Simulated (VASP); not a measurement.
# Zn: convergence, equation of state

Zn, Fm-3m (no. 225), 1 atom in the cell. PBEsol; PAW potentials Zn (PBE set). VASP 6.6.1.

Wanted: equilibrium volume within 0.2 %; bulk modulus within 1 %.

What the run is for: equation of state; Accuracy asked: standard.

The series start from Plane-wave cutoff (eV): 360; Smearing width (eV): 0.1; k-point mesh: 16 × 16 × 16; Volumes: 5 from 0.92 to 1.08; Precision mode (PREC): Accurate; Electronic threshold (eV): 1e-6; Aspherical gradient terms in the spheres (LASPH): yes; Start of each volume: each volume from scratch. Each series keeps the choices made before it, and each single choice may use up half of a tolerance. Times cover all steps of a run.

## Plane-wave cutoff (eV)

| Plane-wave cutoff (eV) | Equilibrium volume (Å³/atom) | Bulk modulus (GPa) | Time (s) |
|---|---|---|---|
| 220 | 13.79 | 50.96 | 17 |
| 280 | 14.22 | 92.71 | 19 |
| 320 | 14.18 | 89.31 | 20 |
| 360 | 14.19 | 92.29 | 30 |
| 410 | 14.19 | 92 | 35 |
| 480 | 14.19 | 91.36 | 41 |
| 580 | 14.19 | 91.73 | 40 |
| 720 (reference) | 14.19 | 91.54 | 54 |

Chosen: 480, the loosest value from which every tighter one stays within half of the tolerance.

## Smearing width (eV)

| Smearing width (eV) | Equilibrium volume (Å³/atom) | Bulk modulus (GPa) | Time (s) |
|---|---|---|---|
| 0.4 | 14.2 | 86.33 | 35 |
| 0.3 | 14.18 | 86.6 | 38 |
| 0.2 | 14.18 | 88.48 | 39 |
| 0.15 | 14.18 | 90.04 | 40 |
| 0.1 | 14.19 | 91.36 | 41 |
| 0.05 (reference) | 14.2 | 93.83 | 42 |

Chosen: 0.05; the next looser run is off by more than half of the tolerance, so convergence isn't shown beyond this value.

These runs use the 16 × 16 × 16 mesh.

## k-point mesh

| k-point mesh | Equilibrium volume (Å³/atom) | Bulk modulus (GPa) | Time (s) |
|---|---|---|---|
| 5 × 5 × 5 | no result | no result | 10 |
| 7 × 7 × 7 | 14.15 | 93.75 | 14 |
| 8 × 8 × 8 | 14.27 | 84.97 | 15 |
| 10 × 10 × 10 | 14.11 | 82.48 | 19 |
| 13 × 13 × 13 | 14.21 | 90.76 | 31 |
| 16 × 16 × 16 | 14.2 | 93.83 | 42 |
| 19 × 19 × 19 (reference) | 14.21 | 84.38 | 58 |

Chosen: 19 × 19 × 19; the next looser run is off by more than half of the tolerance, so convergence isn't shown beyond this value.

## Volumes

| Volumes | Equilibrium volume (Å³/atom) | Bulk modulus (GPa) | Time (s) |
|---|---|---|---|
| 5 from 0.88 to 1.12 | 14.22 | 85.76 | 75 |
| 5 from 0.92 to 1.08 | 14.21 | 84.38 | 58 |
| 7 from 0.91 to 1.09 (reference) | 14.22 | 84.82 | 113 |

Chosen: 7 from 0.91 to 1.09; the one before it in the list is off by more than half of the tolerance.

## Precision mode (PREC)

| Precision mode (PREC) | Equilibrium volume (Å³/atom) | Bulk modulus (GPa) | Time (s) |
|---|---|---|---|
| SingleN | 14.05 | 64.88 | 44 |
| Normal | 14.22 | 83.33 | 50 |
| Accurate (reference) | 14.22 | 84.82 | 113 |

Chosen: Accurate; the one before it in the list is off by more than half of the tolerance.

## Electronic threshold (eV)

| Electronic threshold (eV) | Equilibrium volume (Å³/atom) | Bulk modulus (GPa) | Time (s) |
|---|---|---|---|
| 0.001 | 14.22 | 84.82 | 67 |
| 0.0001 | 14.22 | 84.82 | 76 |
| 1e-5 | 14.22 | 84.82 | 78 |
| 1e-6 | 14.22 | 84.82 | 113 |
| 1e-7 (reference) | 14.22 | 84.82 | 87 |

Chosen: 0.001.

## Aspherical gradient terms in the spheres (LASPH)

| Aspherical gradient terms in the spheres (LASPH) | Equilibrium volume (Å³/atom) | Bulk modulus (GPa) | Time (s) |
|---|---|---|---|
| yes | 14.22 | 84.82 | 67 |
| no | 14.22 | 84.82 | 52 |

Chosen: yes; no other choice that stays within half of the tolerance saves 30 % of the time.

## Start of each volume

| Start of each volume | Equilibrium volume (Å³/atom) | Bulk modulus (GPa) | Time (s) |
|---|---|---|---|
| each volume from scratch | 14.22 | 84.82 | 67 |
| orbitals of the volume before (WAVECAR) | 14.22 | 84.95 | 32 |

Chosen: orbitals of the volume before (WAVECAR), the fastest of those that stay within half of the tolerance.

## All choices together

| Input | Equilibrium volume (Å³/atom) | Bulk modulus (GPa) | Time (s) |
|---|---|---|---|
| the program's defaults (naive) | 14.25 | 136.2 | 4.5 |
| chosen settings | 14.22 | 84.95 | 32 |
| reference settings throughout | 14.22 | 84.92 | 133 |

The chosen settings stay within the tolerance of the reference run, but the reference itself isn't shown to be converged in: Smearing width (eV), k-point mesh.

## The input

INCAR:
```
SYSTEM = Zn
  GGA = PS
  ISMEAR = 1
  SIGMA = 0.05
  LWAVE = .TRUE.
  LCHARG = .FALSE.
  ISIF = 2
  NSW = 0
  PREC = Accurate
  LASPH = .TRUE.
  LREAL = .FALSE.
  ALGO = Normal
  EDIFF = 0.001
  NELM = 120
  GGA_COMPAT = .FALSE.
  ENCUT = 480
```

KPOINTS:
```
Automatic mesh
0
Gamma
  19 19 19
  0 0 0
```

POSCAR.step1:
```
Zn
1.0
    0.0000000000      1.9039703252      1.9039703252
    1.9039703252      0.0000000000      1.9039703252
    1.9039703252      1.9039703252      0.0000000000
Zn
1
Direct
    0.0000000000      0.0000000000      0.0000000000
```

POSCAR.step2:
```
Zn
1.0
    0.0000000000      1.9246672763      1.9246672763
    1.9246672763      0.0000000000      1.9246672763
    1.9246672763      1.9246672763      0.0000000000
Zn
1
Direct
    0.0000000000      0.0000000000      0.0000000000
```

POSCAR.step3:
```
Zn
1.0
    0.0000000000      1.9449284208      1.9449284208
    1.9449284208      0.0000000000      1.9449284208
    1.9449284208      1.9449284208      0.0000000000
Zn
1
Direct
    0.0000000000      0.0000000000      0.0000000000
```

POSCAR.step4:
```
Zn
1.0
    0.0000000000      1.9647760000      1.9647760000
    1.9647760000      0.0000000000      1.9647760000
    1.9647760000      1.9647760000      0.0000000000
Zn
1
Direct
    0.0000000000      0.0000000000      0.0000000000
```

POSCAR.step5:
```
Zn
1.0
    0.0000000000      1.9842304929      1.9842304929
    1.9842304929      0.0000000000      1.9842304929
    1.9842304929      1.9842304929      0.0000000000
Zn
1
Direct
    0.0000000000      0.0000000000      0.0000000000
```

POSCAR.step6:
```
Zn
1.0
    0.0000000000      2.0033108028      2.0033108028
    2.0033108028      0.0000000000      2.0033108028
    2.0033108028      2.0033108028      0.0000000000
Zn
1
Direct
    0.0000000000      0.0000000000      0.0000000000
```

POSCAR.step7:
```
Zn
1.0
    0.0000000000      2.0220344189      2.0220344189
    2.0220344189      0.0000000000      2.0220344189
    2.0220344189      2.0220344189      0.0000000000
Zn
1
Direct
    0.0000000000      0.0000000000      0.0000000000
```

Commands (each step's output is kept before the next begins):
```
cat potpaw_PBE.64/Zn/POTCAR > POTCAR
cp POSCAR.step1 POSCAR
mpirun -np 1 vasp_std > vasp.out
cp POSCAR.step2 POSCAR
mpirun -np 1 vasp_std > vasp.out
cp POSCAR.step3 POSCAR
mpirun -np 1 vasp_std > vasp.out
cp POSCAR.step4 POSCAR
mpirun -np 1 vasp_std > vasp.out
cp POSCAR.step5 POSCAR
mpirun -np 1 vasp_std > vasp.out
cp POSCAR.step6 POSCAR
mpirun -np 1 vasp_std > vasp.out
cp POSCAR.step7 POSCAR
mpirun -np 1 vasp_std > vasp.out
```

The chosen input took VASP 6.6.1 32 s on 1 core (Intel Xeon 6975P-C (Granite Rapids)), a shared host.

## An input that fails: cutoff far too low

It runs to its end, but against the unchanged starting input it is off by 2.2 % in the equilibrium volume, 41 % in the bulk modulus.

Changes against the starting input:
```
(all steps)
- PREC = Accurate
- NELM = 120
- ENCUT = 360
+ PREC = Low
+ NELM = 51
+ ENCUT = 160
```
